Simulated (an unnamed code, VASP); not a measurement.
# C (amorphous carbon) in two plane-wave programs

Aim: how closely do two programs agree when they are given the same cell, functional and k mesh? The cell is taken from a series of runs on this material, whose earlier steps may have relaxed, scaled, displaced or heated it; both programs get it as it stands.

Main program and level: unnamed code; plane waves, with VASP 6.6.1 beside it; PBE.

## 1. Set-up

The cell holds 220 atoms: 220 C. Cell: a = 11.455 Å, b = 11.455 Å, c = 11.455 Å, α = 90.0°, β = 90.0°, γ = 90.0°. As first built, before any earlier steps moved the atoms or strained the cell (in the runner's words): 220 atoms (220 C) placed at random at 2.92 g/cm^3, melted at 6000 K for 10 ps at fixed volume with the Tersoff potential (Tersoff, Phys. Rev. B 39, 5566 (1989)). Quenched from 6000 K to 300 K at 100 K/ps and fixed volume, held 5 ps, then minimised at fixed cell.

## 2. The unnamed code: single point, PBE

The unnamed code runs on its default PAW (the set named soft_2) files.

With cell and atoms fixed, the geometry can't cause a difference; cores, projectors, grids and the points listed under the comparison can.

Contents of input.yaml:

```yaml
crystal:
  lattice:
    - [11.4553, 0.0, 0.0]
    - [0.0, 11.4553, 0.0]
    - [0.0, 0.0, 11.4553]
  atoms:
    - { symbol: C, position: [0.20916, 0.94643, 0.56533] }
    - { symbol: C, position: [0.60653, 0.21715, 0.37609] }
    - { symbol: C, position: [0.70935, 0.96233, 0.78835] }
    - { symbol: C, position: [0.93223, 0.77824, 0.6863] }
    - { symbol: C, position: [0.09964, 0.32614, 0.44903] }
    - { symbol: C, position: [0.6408, 0.59735, 0.3234] }
    - { symbol: C, position: [0.7261, 0.09186, 0.81534] }
    - { symbol: C, position: [0.02584, 0.55647, 0.48605] }
    - { symbol: C, position: [0.53624, 0.912, 0.12099] }
    - { symbol: C, position: [0.90868, 0.52705, 0.29808] }
    - { symbol: C, position: [0.36583, 0.95049, 0.37498] }
    - { symbol: C, position: [0.90232, 0.88864, 0.89157] }
    - { symbol: C, position: [0.92145, 0.51045, 0.42638] }
    - { symbol: C, position: [0.9278, 0.67033, 0.13888] }
    - { symbol: C, position: [0.54227, 0.99228, 0.66466] }
    - { symbol: C, position: [0.0635, 0.07779, 0.6681] }
    - { symbol: C, position: [0.2218, 0.65659, 0.889] }
    - { symbol: C, position: [0.05732, 0.90244, 0.35936] }
    - { symbol: C, position: [0.09465, 0.74149, 0.52374] }
    - { symbol: C, position: [0.62407, 0.48162, 0.73311] }
    - { symbol: C, position: [0.01058, 0.62457, 0.83384] }
    - { symbol: C, position: [0.52047, 0.10028, 0.91407] }
    - { symbol: C, position: [0.75486, 0.65257, 0.02896] }
    - { symbol: C, position: [0.66222, 0.2448, 0.97136] }
    - { symbol: C, position: [0.48897, 0.61816, 0.54709] }
    - { symbol: C, position: [0.55568, 0.89504, 0.98244] }
    - { symbol: C, position: [0.42915, 0.38872, 0.77889] }
    - { symbol: C, position: [0.27221, 0.38372, 0.5636] }
    - { symbol: C, position: [0.46188, 0.1228, 0.24572] }
    - { symbol: C, position: [0.7499, 0.95634, 0.66619] }
[... 184 atom lines left out ...]
    - { symbol: C, position: [0.59328, 0.45008, 0.97585] }
    - { symbol: C, position: [0.14626, 0.03268, 0.77637] }
    - { symbol: C, position: [0.40438, 0.54871, 0.62409] }
    - { symbol: C, position: [0.66971, 0.32718, 0.69743] }
    - { symbol: C, position: [0.57739, 0.78566, 0.15076] }
    - { symbol: C, position: [0.64488, 0.4624, 0.33101] }
kpoints:
  mp_grid: { grid: [1, 1, 1] }
hamiltonian:
  xc: pbe
scf:
  occupations: { method: gaussian, width: 0.05 }
output:
  forces: true
  stress: true
  populations: true
  dos:
    method: { smearing: { sigma: 0.08 } }
    de: 0.1
    projected: { site_lists: { C: [C] } }
  eigenvalues: true
  write_density: true
  write_potential: true
  volumetric_format: npy
  elf: true
```

On the command line:

```bash
$ dft run input.yaml --threads 4 --pin off --max-ram 8192MiB --backend cpu --events-out ev --progress --plain --runs-dir out
```

Numbers of over 12 decimals in the logs are rounded to 6 here.

Log:

```text
Engine: dft, aarch64-unknown-linux-gnu
Pseudopotentials: kind: paw
Pseudopotential: C, paw, valence charge 4, recommended cutoff 420 eV (normal), C.paw
Functional definition: PBE
  parameter kappa = 0.804
  parameter beta = 0.066725
  exchange = pbe_x(kappa = kappa, mu = beta*pi^2/3)
  correlation = pbe_c(beta = beta)
Crystal: 220 atoms, lattice volume = 1503.209 Å³
Basis set: ecut = 420 eV, 29423 PW (Γ), exchange–correlation on 160×160×160 points (8 copies of the dense FFT grid, shifted against one another)
Bands: 660, of which v1, the nominal top of the filled ones, is band 440 counted from 1 (439 counted from 0)
Symmetry: 1 space group operations
Space group: P1 (ITA 1), of the structure as read, at distance tolerance 1.1e-4 Å
k-points: 1
Non-local potential: C, projectors of the file, l = 0: 2, l = 1: 2, l = 2: 1
PAW form: soft (Blöchl's): semilocal exchange-correlation on the pseudo side does not see the compensation charge
PAW one-centre angular grid: C, 110 points (default); XC on 64 Gauss nodes
Initial density: superposition of atomic densities (neutral atoms: chi_scale 0, normalization atom), corrected by the library's trained network
Initial wavefunctions: pseudopotential atomic-orbital guess
Functional: x = pbe(κ = 0.804, μ = 0.219515), c = pbe(β = 0.066725)
SCF iter   1: F=—  HF=-55045.937520 eV  |F-HF|=—  |Δ(HF+E_count)|=         —  Δρ=1.58e-2  dr2=1.06e1  ethr=1.77e-3  ⟨swp⟩=6.0  Hψ=2688  notcnv=0  defer=178
preconditioner: auto → Resta (q_TF=auto, 2.495 Å⁻¹)  ε∞=4.5  [insulator: Δε(μ)=0.153 eV  Ē_g=15.088 eV  σ=0.050 eV  W_gap=0.97  n_scr=388 (ndim 8)  ℏωp=28.4 eV  f_vac=0.002  D(μ)=4.42/eV (n_scr^D=6)  ε∞_Penn≈4.5]
SCF iter   2: F=—  HF=-55044.736939 eV  |F-HF|=—  |Δ(HF+E_count)|=    1.20e0  Δρ=7.64e-3  dr2=2.16e0  ethr=1.20e-3  ⟨swp⟩=2.0  Hψ=760  notcnv=0  defer=195
SCF iter   3: F=—  HF=-55044.403618 eV  |F-HF|=—  |Δ(HF+E_count)|=   3.33e-1  Δρ=5.26e-3  dr2=9.72e-1  ethr=2.45e-4  ⟨swp⟩=2.0  Hψ=662  notcnv=0  defer=213
SCF iter   4: F=—  HF=-55044.370406 eV  |F-HF|=—  |Δ(HF+E_count)|=   3.32e-2  Δρ=2.65e-3  dr2=1.41e-1  ethr=1.10e-4  ⟨swp⟩=2.0  Hψ=760  notcnv=0  defer=213
SCF iter   5: F=—  HF=-55044.361014 eV  |F-HF|=—  |Δ(HF+E_count)|=   9.39e-3  Δρ=1.16e-3  dr2=3.02e-2  ethr=1.61e-5  ⟨swp⟩=2.0  Hψ=450  notcnv=0  defer=213
SCF iter   6: F=—  HF=-55044.358993 eV  |F-HF|=—  |Δ(HF+E_count)|=   2.02e-3  Δρ=6.24e-4  dr2=8.69e-3  ethr=3.43e-6  ⟨swp⟩=2.0  Hψ=459  notcnv=0  defer=213
SCF iter   7: F=—  HF=-55044.358618 eV  |F-HF|=—  |Δ(HF+E_count)|=   3.75e-4  Δρ=9.91e-5  dr2=2.77e-4  ethr=9.88e-7  ⟨swp⟩=2.0  Hψ=450  notcnv=0  defer=213
SCF iter   8: F=—  HF=-55044.358608 eV  |F-HF|=—  |Δ(HF+E_count)|=   9.96e-6  Δρ=3.88e-5  dr2=5.44e-5  ethr=3.15e-8  ⟨swp⟩=2.0  Hψ=657  notcnv=0  defer=213
SCF iter   9: F=—  HF=-55044.358690 eV  |F-HF|=—  |Δ(HF+E_count)|=   8.20e-5  Δρ=1.74e-5  dr2=9.85e-6  ethr=6.19e-9  ⟨swp⟩=3.0  Hψ=842  notcnv=0  defer=213
SCF iter  10: F=—  HF=-55044.358690 eV  |F-HF|=—  |Δ(HF+E_count)|=   1.06e-7  Δρ=4.82e-6  dr2=8.42e-7  ethr=1.12e-9  ⟨swp⟩=2.0  Hψ=450  notcnv=0  defer=213
SCF iter  11: F=—  HF=-55044.358690 eV  |F-HF|=—  |Δ(HF+E_count)|=   4.08e-8  Δρ=2.52e-6  dr2=2.26e-7  ethr=9.57e-11  ⟨swp⟩=2.0  Hψ=656  notcnv=0  defer=213
SCF iter  12: F=-55044.358690 eV  HF=-55044.358690 eV  |F-HF|=1.62e-8  |Δ(HF+E_count)|=   1.25e-8  Δρ=6.73e-7  dr2=1.88e-8  ethr=1.14e-11  ⟨swp⟩=21.0  Hψ=5372  notcnv=0
SCF 1 converged in 12 iterations: F = -55044.358690 eV  dr2 = 1.88e-8
  greatest PAW one-centre occupation: 0.701 electrons in one spin orbital (limit 2), on the C atom at site 149 (counted from 0), in its partial waves of l = 0
SCF converged after 12 iterations
Free energy (F): -55044.358690 eV
Harris-Foulkes:  -55044.358690 eV  (|F-HF|=1.62e-8)
Internal energy: -55044.315247 eV  (E = F + TS)
E sigma→0 (E₀):  -55044.336969 eV
Entropy (-TS):   -0.043442 eV (-0.197 meV/atom)
Fermi energy:    10.692278 eV
--- Per-component energies (eV) ---
  E_band       = 1439.471140
  E_kinetic    = 19808.041381
  E_local      = -22069.791133  (includes V_loc(G=0)·N_el)
  E_nonlocal   = 5889.046005
  E_hartree    = 6155.914739
  E_xc         = -10550.555014
  E_vxc        = -13079.045007  (∫ρ·V_xc dr)
  E_paw        = -21793.639356  (= ΣΔE_a)
  E_vpaw       = -1420.608780  (= ΣTr[D̂ρ^β])
  E_aug_tail   = 0.001713  (compensation charges beyond the density's cutoff)
  E_ewald      = -32483.333582
  E_smearing   = -0.043442  (= −TS)
  E_closure    = 0.000000  (closes the sum)
  Σ components = -55044.358690   (vs F -55044.358690, Δ=0.00e0)
--- Forces (eV/Å), atoms counted from 1 ---
  atom   1  C     -0.00012607    -0.00161691     0.00502602
  atom   2  C      0.00219684     0.00226016    -0.00000119
  atom   3  C      0.00598815     0.00089910     0.00020454
  atom   4  C      0.00365275     0.00121597     0.00131375
  atom   5  C      0.00043062    -0.00059483     0.00048442
[...]
--- Löwdin populations: 220 sites ---
  site symbol       q [e]
     0      C      4.0175
     1      C      3.9486
     2      C      3.9590
     3      C      3.9784
     4      C      3.9600
     5      C      3.9659
     6      C      3.9672
     7      C      3.9980
     8      C      3.9965
     9      C      4.0423
    10      C      3.9852
    11      C      3.9825
    12      C      3.9639
    13      C      3.9368
    14      C      3.9872
    15      C      3.9800
    16      C      3.9724
    17      C      3.9681
    18      C      3.9315
    19      C      3.9938
    20      C      3.9700
    21      C      3.9633
    22      C      3.9574
    23      C      3.9757
[...]
212      C      3.9830
   213      C      3.9826
   214      C      3.9627
   215      C      3.9769
   216      C      3.9890
   217      C      3.9944
   218      C      3.9673
   219      C      3.9639
  spilling = 0.005620 (of n_electrons = 880.000000)
```

The job ended after 49 s (4 threads of Arm Neoverse V2, shared host; peak memory 2.6 GiB).

The column dr2 measures how far the density is from self-consistency, as an energy; F and HF (Harris–Foulkes) agree once it is small.

## 3. VASP: single point, PBE

The same cell, functional, mesh and smearing now go to VASP, with its own data sets.

Lines of VASP's logs that name or quote its potential files are left out.

Contents of INCAR:

```
SYSTEM = C
PREC = Accurate
ENCUT = 600
EDIFF = 1E-06
NELM = 120
ISMEAR = 0
SIGMA = 0.05
LREAL = Auto
ALGO = Normal
GGA = PE
NBANDS = 594
LORBIT = 11
LWAVE = .FALSE.
LCHARG = .FALSE.
ISIF = 2
LASPH = .TRUE.
GGA_COMPAT = .FALSE.
```

Contents of POSCAR:

```
C
1.0
   11.4553000000      0.0000000000      0.0000000000
    0.0000000000     11.4553000000      0.0000000000
    0.0000000000      0.0000000000     11.4553000000
C
220
Direct
    0.2091600000      0.9464300000      0.5653300000
    0.6065300000      0.2171500000      0.3760900000
    0.7093500000      0.9623300000      0.7883500000
    0.9322300000      0.7782400000      0.6863000000
    0.0996400000      0.3261400000      0.4490300000
    0.6408000000      0.5973500000      0.3234000000
    0.7261000000      0.0918600000      0.8153400000
    0.0258400000      0.5564700000      0.4860500000
    0.5362400000      0.9120000000      0.1209900000
    0.9086800000      0.5270500000      0.2980800000
    0.3658300000      0.9504900000      0.3749800000
    0.9023200000      0.8886400000      0.8915700000
    0.9214500000      0.5104500000      0.4263800000
    0.9278000000      0.6703300000      0.1388800000
    0.5422700000      0.9922800000      0.6646600000
    0.0635000000      0.0777900000      0.6681000000
    0.2218000000      0.6565900000      0.8890000000
    0.0573200000      0.9024400000      0.3593600000
    0.0946500000      0.7414900000      0.5237400000
    0.6240700000      0.4816200000      0.7331100000
    0.0105800000      0.6245700000      0.8338400000
    0.5204700000      0.1002800000      0.9140700000
    0.7548600000      0.6525700000      0.0289600000
    0.6622200000      0.2448000000      0.9713600000
    0.4889700000      0.6181600000      0.5470900000
    0.5556800000      0.8950400000      0.9824400000
    0.4291500000      0.3887200000      0.7788900000
    0.2722100000      0.3837200000      0.5636000000
    0.4618800000      0.1228000000      0.2457200000
    0.7499000000      0.9563400000      0.6661900000
[... 184 atom lines left out ...]
    0.5932800000      0.4500800000      0.9758500000
    0.1462600000      0.0326800000      0.7763700000
    0.4043800000      0.5487100000      0.6240900000
    0.6697100000      0.3271800000      0.6974300000
    0.5773900000      0.7856600000      0.1507600000
    0.6448800000      0.4624000000      0.3310100000
```

Contents of KPOINTS:

```
Automatic mesh
0
Gamma
1 1 1
0 0 0
```

The projector-augmented-wave data sets are C (PBE family, release 64).

On the command line:

```bash
$ export OMP_NUM_THREADS=3
$ mpirun -np 1 vasp_gam
```

Log:

```text
[banner, memory and clock lines left out]
running    1 mpi-ranks, on    1 nodes
[...]
Offloading initialized ...    1 GPUs detected
[...]
LDA part: xc-table for (Slater+PW92), standard interpolation
 POSCAR, INCAR and KPOINTS ok, starting setup
[...]
entering main loop
       N       E                     dE             d eps       ncg     rms          rms(c)
DAV:   1     0.652551696214E+04    0.65255E+04   -0.57459E+05  1188   0.170E+03
DAV:   2    -0.127657891703E+04   -0.78021E+04   -0.72875E+04  1494   0.363E+02
DAV:   3    -0.192790961707E+04   -0.65133E+03   -0.63413E+03  1488   0.981E+01
DAV:   4    -0.194631298881E+04   -0.18403E+02   -0.18241E+02  1432   0.176E+01
[...]
DAV:  20    -0.186753244410E+04   -0.51948E-05   -0.67027E-05  1416   0.125E-02    0.151E-02
DAV:  21    -0.186753244498E+04   -0.87905E-06   -0.15164E-05  1392   0.612E-03    0.727E-03
DAV:  22    -0.186753244515E+04   -0.17716E-06   -0.30733E-06   984   0.274E-03
   1 F= -.18675324E+04 E0= -.18675107E+04  d E =-.433989E-01
```

OUTCAR, selected parts (step 3):

```text
  FREE ENERGIE OF THE ION-ELECTRON SYSTEM (eV)
  ---------------------------------------------------
  free  energy   TOTEN  =     -1867.5324451529 eV

  energy  without entropy=    -1867.4890462218  energy(sigma->0) =    -1867.51074569
```

The run ends at a pressure of -7.19 GPa, with forces up to 0.070 eV/Å.

## 4. Side by side

Known differences besides the potentials themselves: the cutoff is 420 eV in the unnamed code and 600 eV in VASP (PREC = Accurate, projectors in real space). Total energies have different zeros and are not compared.

The two programs side by side:

```tsv
quantity	unnamed code	VASP	difference
pressure (GPa)	-7.18	-7.19	+0.01
```

The largest component of a force difference here is 60 meV/Å.

## 5. Results

```
r.m.s. force difference (single point, PBE) : 16 meV/Å
```

In words: The r.m.s. force difference is 16 meV/Å (single point, PBE), beyond the 12 meV/Å picked in this series as the mark of a large difference. What causes the difference of the single point, PBE pair stays open here. Such differences can come from data sets, numerical settings and the points named under the comparisons, not from the functional's error against experiment.

[Lines on the potential files, build, host, timing and source positions are cut from VASP's logs without a mark.]

[Logs are printed without paths, hosts, clocks, repeated set-up lines and the standing remarks that a program may print on its own settings, such as how far it seeks lower states.]

[Hosts, paths, dates, database ids (printed as entryN), source tags and the programs' standing remarks are cut or masked in the printed files.]

[VASP runs that did not converge can be left out without a line of their own.]
